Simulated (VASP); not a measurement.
# CaMoO4 (I4_1/a) in VASP: single point with PBEsol

Aim: the single point of CaMoO4 with PBEsol.

Everything below comes from runs of VASP 6.6.1. Logs are shortened: lines on timing, memory, paths and dates and some standing lists are left out, and cuts for length are marked.

**What was measured.**

From “The high-pressure behavior of CaMoO4”, 2017, arxiv:1709.09825, for a bulk crystal of CaMoO4: band gap 4.5 ± 0.05 eV (optical).

How close the calculation comes is told below.

**1. The cell of the first run**

The structure is tetragonal, space group I4_1/a (No. 88). The conventional cell has a = 5.224 Å, b = 5.224 Å, c = 11.428 Å, α = 90.00°, β = 90.00°, γ = 90.00°. Within 3.2 Å of Ca (site symmetry -4) lie 8 O at 2.44 to 2.47 Å. Within 2.4 Å of Mo (site symmetry -4) lie 4 O at 1.78 Å. O (site symmetry 1) has 1 Mo at 1.78 Å and 2 Ca at 2.44 to 2.47 Å within 2.5 Å.

**2. Single point, PBEsol**

INCAR reads:

```
SYSTEM = CaMoO4
  PREC = Accurate
  ENCUT = 520
  EDIFF = 1E-7
  ISMEAR = 0
  SIGMA = 0.01
  LREAL = .FALSE.
  LASPH = .TRUE.
  NELM = 80
  ALGO = Normal
  ISIF = 2
  LWAVE = .FALSE.
  LCHARG = .FALSE.
  GGA = PS
  NBANDS = 60
```

KPOINTS reads:

```
Automatic mesh
0
G
  6 6 6
  0 0 0
```

POSCAR reads:

```
CaMoO4
1.0
   -2.6118000000      2.6118000000      5.7142500000
    2.6118000000     -2.6118000000      5.7142500000
    2.6118000000      2.6118000000     -5.7142500000
Ca Mo O
2 2 8
Direct
    0.7500000000      0.2500000000      0.5000000000
    0.0000000000      0.0000000000      0.0000000000
    0.2500000000      0.7500000000      0.5000000000
    0.5000000000      0.5000000000      0.0000000000
    0.5779958068      0.9845678632      0.8930407265
    0.7345678632      0.3415271367      0.9065720564
    0.0915271367      0.6849550803      0.1069592735
    0.4349550803      0.8279958068      0.0934279436
    0.1720041932      0.2654321368      0.6069592735
    0.0154321368      0.9084728633      0.5934279436
    0.6584728633      0.5650449197      0.3930407265
    0.3150449197      0.4220041932      0.4065720564
```

Potentials or basis: VASP PAW PBE potentials, release 64 (Ca_sv, Mo_sv, O).

Command:

```
$ cat potpaw_PBE.64/Ca_sv/POTCAR potpaw_PBE.64/Mo_sv/POTCAR potpaw_PBE.64/O/POTCAR > POTCAR
$ mpirun -np 1 vasp_std > vasp.out
```

OUTCAR:

```text
SYSTEM = CaMoO4
   PREC = Accurate
   ENCUT = 520
   EDIFF = 1E-7
   ISMEAR = 0
   LREAL = .FALSE.
   LASPH = .TRUE.
   NELM = 80
   ISIF = 2
   GGA = PS

 ion  position               nearest neighbor table
   1  0.750  0.250  0.500-   6 2.44   8 2.44   9 2.44  11 2.44  10 2.47   7 2.47  12 2.47   5 2.47

   2  0.000  0.000  0.000-   5 2.44   7 2.44  10 2.44  12 2.44   8 2.47   6 2.47   9 2.47  11 2.47

   3  0.250  0.750  0.500-   7 1.78  10 1.78  12 1.78   5 1.78
   4  0.500  0.500  0.000-   6 1.78   8 1.78  11 1.78   9 1.78
   5  0.578  0.985  0.893-   3 1.78   2 2.44   1 2.47
   6  0.735  0.342  0.907-   4 1.78   1 2.44   2 2.47
   7  0.092  0.685  0.107-   3 1.78   2 2.44   1 2.47
   8  0.435  0.828  0.093-   4 1.78   1 2.44   2 2.47
   9  0.172  0.265  0.607-   4 1.78   1 2.44   2 2.47
  10  0.015  0.908  0.593-   3 1.78   2 2.44   1 2.47
  11  0.658  0.565  0.393-   4 1.78   1 2.44   2 2.47
  12  0.315  0.422  0.407-   3 1.78   2 2.44   1 2.47

  LATTYP: Found a body centered tetragonal cell.
 ALAT       =     5.2236000000
 C/A-ratio  =     2.1878589479

  Lattice vectors:

 A1 = (  -2.6118000000,   2.6118000000,   5.7142500000)
 A2 = (   2.6118000000,  -2.6118000000,   5.7142500000)
 A3 = (   2.6118000000,   2.6118000000,  -5.7142500000)

Analysis of symmetry for initial positions (statically):
=====================================================================
 Subroutine PRICEL returns:
 Original cell was already a primitive cell.

 Routine SETGRP: Setting up the symmetry group for a
 body centered tetragonal supercell.

 Subroutine GETGRP returns: Found  8 space group operations
 (whereof  4 operations were pure point group operations)
 out of a pool of 16 trial point group operations.

The static configuration has the point symmetry S_4 .
 The point group associated with its full space group is C_4h.

Analysis of symmetry for dynamics (positions and initial velocities):
=====================================================================
 Subroutine PRICEL returns:
 Original cell was already a primitive cell.

 Routine SETGRP: Setting up the symmetry group for a
 body centered tetragonal supercell.

 Subroutine GETGRP returns: Found  8 space group operations
 (whereof  4 operations were pure point group operations)
 out of a pool of 16 trial point group operations.

The dynamic configuration has the point symmetry S_4 .
 The point group associated with its full space group is C_4h.

 Subroutine INISYM returns: Found  8 space group operations
 (whereof  4 operations are pure point group operations),
 and found     1 'primitive' translations

----------------------------------------------------------------------------------------

                                     Primitive cell

  volume of cell :     155.9190

  direct lattice vectors                    reciprocal lattice vectors
    -2.611800000  2.611800000  5.714250000     0.000000000  0.191438854  0.087500547
     2.611800000 -2.611800000  5.714250000     0.191438854  0.000000000  0.087500547
     2.611800000  2.611800000 -5.714250000     0.191438854  0.191438854  0.000000000

  length of vectors
     6.804090795  6.804090795  6.804090795     0.210487959  0.210487959  0.270735424

  position of ions in fractional coordinates (direct lattice)
     0.750000000  0.250000000  0.500000000
     0.000000000  0.000000000  0.000000000
     0.250000000  0.750000000  0.500000000
     0.500000000  0.500000000  0.000000000
     0.577995807  0.984567863  0.893040726
     0.734567863  0.341527137  0.906572056
     0.091527137  0.684955080  0.106959274
     0.434955080  0.827995807  0.093427944
     0.172004193  0.265432137  0.606959274
     0.015432137  0.908472863  0.593427944
     0.658472863  0.565044920  0.393040726
     0.315044920  0.422004193  0.406572056

  ion indices of the primitive-cell ions
   primitive index   ion index
                 1           1
                 2           2
                 3           3
                 4           4
                 5           5
                 6           6
                 7           7
                 8           8
                 9           9
                10          10
                11          11
                12          12

----------------------------------------------------------------------------------------

 KPOINTS: Automatic mesh

Automatic generation of k-mesh.
 Grid dimensions read from file:
 generate k-points for:    6    6    6

 Generating k-lattice:

  Cartesian coordinates                     Fractional coordinates (reciprocal lattice)
     0.000000000  0.031906476  0.014583424     0.166666667  0.000000000 -0.000000000
     0.031906476  0.000000000  0.014583424     0.000000000  0.166666667 -0.000000000
     0.031906476  0.031906476  0.000000000     0.000000000  0.000000000  0.166666667

  Length of vectors
     0.035081326  0.035081326  0.045122571

  Shift w.r.t. Gamma in fractional coordinates (k-lattice)
     0.000000000  0.000000000  0.000000000

 Subroutine IBZKPT returns following result:
 ===========================================

 Found     36 irreducible k-points:

 Following reciprocal coordinates:
            Coordinates               Weight
  0.000000  0.000000  0.000000      1.000000
  0.166667  0.000000 -0.000000      8.000000
  0.333333  0.000000 -0.000000      8.000000
  0.500000  0.000000 -0.000000      4.000000
  0.166667  0.166667 -0.000000      8.000000
  0.333333  0.166667 -0.000000      8.000000
[... 16 lines left out ...]
  0.333333 -0.333333  0.166667      4.000000
 -0.166667  0.333333  0.166667      8.000000
 [... further k-points ...]
   k-points           NKPTS =     36   k-points in BZ     NKDIM =     36   number of bands    NBANDS=     60
   number of dos      NEDOS =    301   number of ions     NIONS =     12
   total plane-waves  NPLWV = 157464
   dimension x,y,z NGX =    54 NGY =   54 NGZ =   54
   dimension x,y,z NGXF=   108 NGYF=  108 NGZF=  108
   ions per type =               2   2   8
   NGX,Y,Z   is equivalent  to a cutoff of  13.19, 13.19, 13.19 a.u.
   NGXF,Y,Z  is equivalent  to a cutoff of  26.39, 26.39, 26.39 a.u.
 SYSTEM =  CaMoO4
   PREC   = accura    normal or accurate (medium, high low for compatibility)
   ISTART =      0    job   : 0-new  1-cont  2-samecut
   ICHARG =      2    charge: 1-file 2-atom 10-const
   ISPIN  =      1    spin polarized calculation?
   LNONCOLLINEAR =      F non collinear calculations
   LSORBIT =      F    spin-orbit coupling
   LASPH  =      T    aspherical Exc in radial PAW
   ENCUT  =  520.0 eV  38.22 Ry    6.18 a.u.  12.65 12.65 12.65*2*pi/ulx,y,z
   NELM   =     80;   NELMIN=  2; NELMDL= -5     # of ELM steps
   EDIFF  = 0.1E-06   stopping-criterion for ELM
   LREAL  =      F    real-space projection
   EDIFFG = 0.1E-05   stopping-criterion for IOM
   NSW    =      0    number of steps for IOM
   IBRION =     -1    ionic relax: 0-MD 1-quasi-New 2-CG
   NFREE  =      0    steps in history (QN), initial steepest desc. (CG)
   ISIF   =      2    stress and relaxation
   ISYM   =      2    0-nonsym 1-usesym 2-fastsym
   POTIM  = 0.5000    time-step for ionic-motion
   TEBEG  =    0.0;   TEEND  =   0.0 temperature during run
   PSTRESS=    0.0 pullay stress
   NELECT =      96.0000    total number of electrons
   NUPDOWN=      -1.0000    fix difference up-down
   EMIN   =  10.00;   EMAX   =-10.00  energy-range for DOS
   EFERMI =   0.00;   METHOD = LEGACY
   ISMEAR =     0;   SIGMA  =   0.01  broadening in eV -4-tet -1-fermi 0-gaus
   EFERMI_NEDOS =   21; number of points for ismear=-14 and -15
   IALGO  =     38    algorithm
   IMIX   =      4    mixing-type and parameters
     AMIX     =   0.40;   BMIX     =  1.00
     AMIX_MAG =   1.60;   BMIX_MAG =  1.00
  volume/ion in A,a.u.               =      12.99        87.68
  Fermi-wavevector in a.u.,A,eV,Ry     =   1.392726  2.631870 26.391011  1.939685
  Thomas-Fermi vector in A             =   2.516441
   LORBIT       =      0    0 simple, 1 ext, 2 COOP (PROOUT), +10 PAW based schemes
   GGA     = PS    functional components
   LHFCALC =     F    Hartree Fock is set to
   AEXX    =    0.0000 exact exchange contribution
   IVDW    =     0    specifies the selected vdW correction
   LEPSILON=     F    determine dielectric tensor
   LRPA    =     F    only Hartree local field effects (RPA)
 non-spin polarized calculation
 Gauss-broadening in eV      SIGMA  =   0.01
  energy-cutoff  :      520.00
  volume of cell :      155.92
 maximum number of plane-waves:      4237
 NGX is ok and might be reduce to    54
   NGX = 25   NGY = 25   NGZ = 25

 number of electron      96.0000004 magnetization

 Free energy of the ion-electron system (eV)
  ---------------------------------------------------
  ext. energy  EPLUGINS =         0.00000000
  ---------------------------------------------------
  free energy    TOTEN  =      -100.46499292 eV

  energy without entropy =     -100.46499292  energy(sigma->0) =     -100.46499292

 E-fermi :   2.4842     XC(G=0): -10.6967

 val. band max:        2.3757549414   @ k =   0.0000   0.0000   0.0000
 cond. band min:       5.7598536581   @ k =   0.0000   0.0000   0.0000
 fundamental gap:      3.3840987167
 Fermi energy:         2.4841546709

 k-point     1 :       0.0000    0.0000    0.0000
  band No.  band energies     occupation
      1     -58.4129      2.00000
      2     -58.4107      2.00000
      3     -35.0346      2.00000
      4     -35.0182      2.00000
      5     -32.7768      2.00000
      6     -32.7768      2.00000
[... 52 lines left out ...]
     59       9.0574      0.00000
     60       9.7447      0.00000

 k-point     2 :       0.1667    0.0000   -0.0000
  band No.  band energies     occupation
      1     -58.4128      2.00000
      2     -58.4108      2.00000
      3     -35.0338      2.00000
      4     -35.0190      2.00000
      5     -32.7778      2.00000
      6     -32.7771      2.00000
[... 1375 lines left out ...]
     59       9.9461      0.00000
     60      10.0098      0.00000

 k-point    24 :      -0.1667    0.3333    0.1667
  band No.  band energies     occupation
      1     -58.4123      2.00000
      2     -58.4112      2.00000
      3     -35.0308      2.00000
      4     -35.0223      2.00000
      5     -32.7798      2.00000
      6     -32.7781      2.00000
[... 52 lines left out ...]
     59       9.8232      0.00000
     60       9.9293      0.00000

 [... further k-points ...]
[... 5 lines left out ...]
  --------------------------------------------------------------------------------------
  -------------------------------------------------------------------------------------
  Total       -0.6623296     -0.6623296     -1.1510541     -0.0000000      0.0000000      0.0000000
  in kB       -6.8059015     -6.8059015    -11.8278898     -0.0000000      0.0000000      0.0000000
  external PRESSURE =      -8.4798976 kB  Pullay stress =       0.0000000 kB

 VOLUME and BASIS-vectors are now :
 -----------------------------------------------------------------------------
  energy-cutoff  :      520.00
  volume of cell :      155.92
      direct lattice vectors                 reciprocal lattice vectors
    -2.611800000  2.611800000  5.714250000     0.000000000  0.191438854  0.087500547
     2.611800000 -2.611800000  5.714250000     0.191438854  0.000000000  0.087500547
     2.611800000  2.611800000 -5.714250000     0.191438854  0.191438854  0.000000000

 POSITION                                       TOTAL-FORCE (eV/Angst)
 -----------------------------------------------------------------------------------
      0.00000      2.61180      2.85712        -0.000000      0.000000      0.000000
      0.00000      0.00000      0.00000        -0.000000      0.000000      0.000000
      2.61180      0.00000      2.85712        -0.000000      0.000000      0.000000
      0.00000      0.00000      5.71425        -0.000000      0.000000      0.000000
      3.39433      1.27056      3.82582         0.036353      0.051429      0.046961
      1.34124      3.39433      0.96870        -0.051429      0.036353      0.046961
      1.82927     -1.27056      3.82582        -0.036353     -0.051429      0.046961
      1.27056     -0.78253      6.68295         0.051429     -0.036353      0.046961
      1.82927      1.34124     -0.96870        -0.036353     -0.051429     -0.046961
      3.88236     -0.78253      1.88843         0.051429     -0.036353     -0.046961
      0.78253      1.27056      4.74555         0.036353      0.051429     -0.046961
      1.34124      0.78253      1.88843        -0.051429      0.036353     -0.046961
 -----------------------------------------------------------------------------------
    total drift:                               -0.000000     -0.000000      0.000000

  FREE ENERGIE OF THE ION-ELECTRON SYSTEM (eV)
  ---------------------------------------------------
  free  energy   TOTEN  =      -100.4649929165 eV

  energy  without entropy=     -100.4649929165  energy(sigma->0) =     -100.46499292
```

It took 16 min on 1 thread of Intel Xeon Platinum 8259CL at 2.50GHz (Skylake/Cascade Lake), shared host; peak memory 0.57 GiB.

Results:

* Free energy: -100.4650 eV
* Pressure: -0.8 GPa
* Largest force: 0.079 eV/Å
* Band gap on the k mesh: 3.38 eV

Forces in eV/Å, atoms in the order of the input:
```
Ca   0.000  0.000  0.000
Ca   0.000  0.000  0.000
Mo   0.000  0.000  0.000
Mo   0.000  0.000  0.000
O    0.036  0.051  0.047
O   -0.051  0.036  0.047
O   -0.036 -0.051  0.047
O    0.051 -0.036  0.047
O   -0.036 -0.051 -0.047
O    0.051 -0.036 -0.047
O    0.036  0.051 -0.047
O   -0.051  0.036 -0.047
```

Levels at points of the mesh, in eV from the valence-band top:
| k point | band 45 | band 46 | band 47 | band 48 | band 49 | band 50 | band 51 | band 52 |
| --- | --- | --- | --- | --- | --- | --- | --- | --- |
| (0.00, 0.00, 0.00) | -0.69 | -0.34 | 0.00 | 0.00 | 3.38 | 3.80 | 4.13 | 4.17 |
| (0.50, 0.00, 0.00) | -0.63 | -0.56 | -0.33 | -0.27 | 3.75 | 3.92 | 3.98 | 4.18 |
| (0.50, 0.50, 0.00) | -0.58 | -0.58 | -0.46 | -0.46 | 3.68 | 3.68 | 4.21 | 4.21 |
| (0.50, 0.50, 0.50) | -0.45 | -0.45 | -0.07 | -0.07 | 3.60 | 3.60 | 3.87 | 3.87 |

Caveat: the PAW data sets were made with another functional, which shifts forces and pressure a little.

**3. Against experiment**

Step 2. A measured gap of CaMoO4 is 4.5 eV (optical; “The high-pressure behavior of CaMoO4”, 2017, arxiv:1709.09825); the calculated 3.38 eV misses it by -1.12 eV. Spin-orbit coupling on Mo is left out. The value is that of PBEsol on a finite k mesh, which can miss the band edges, without temperature or zero-point motion. Semilocal functionals fall short of measured gaps as a rule.
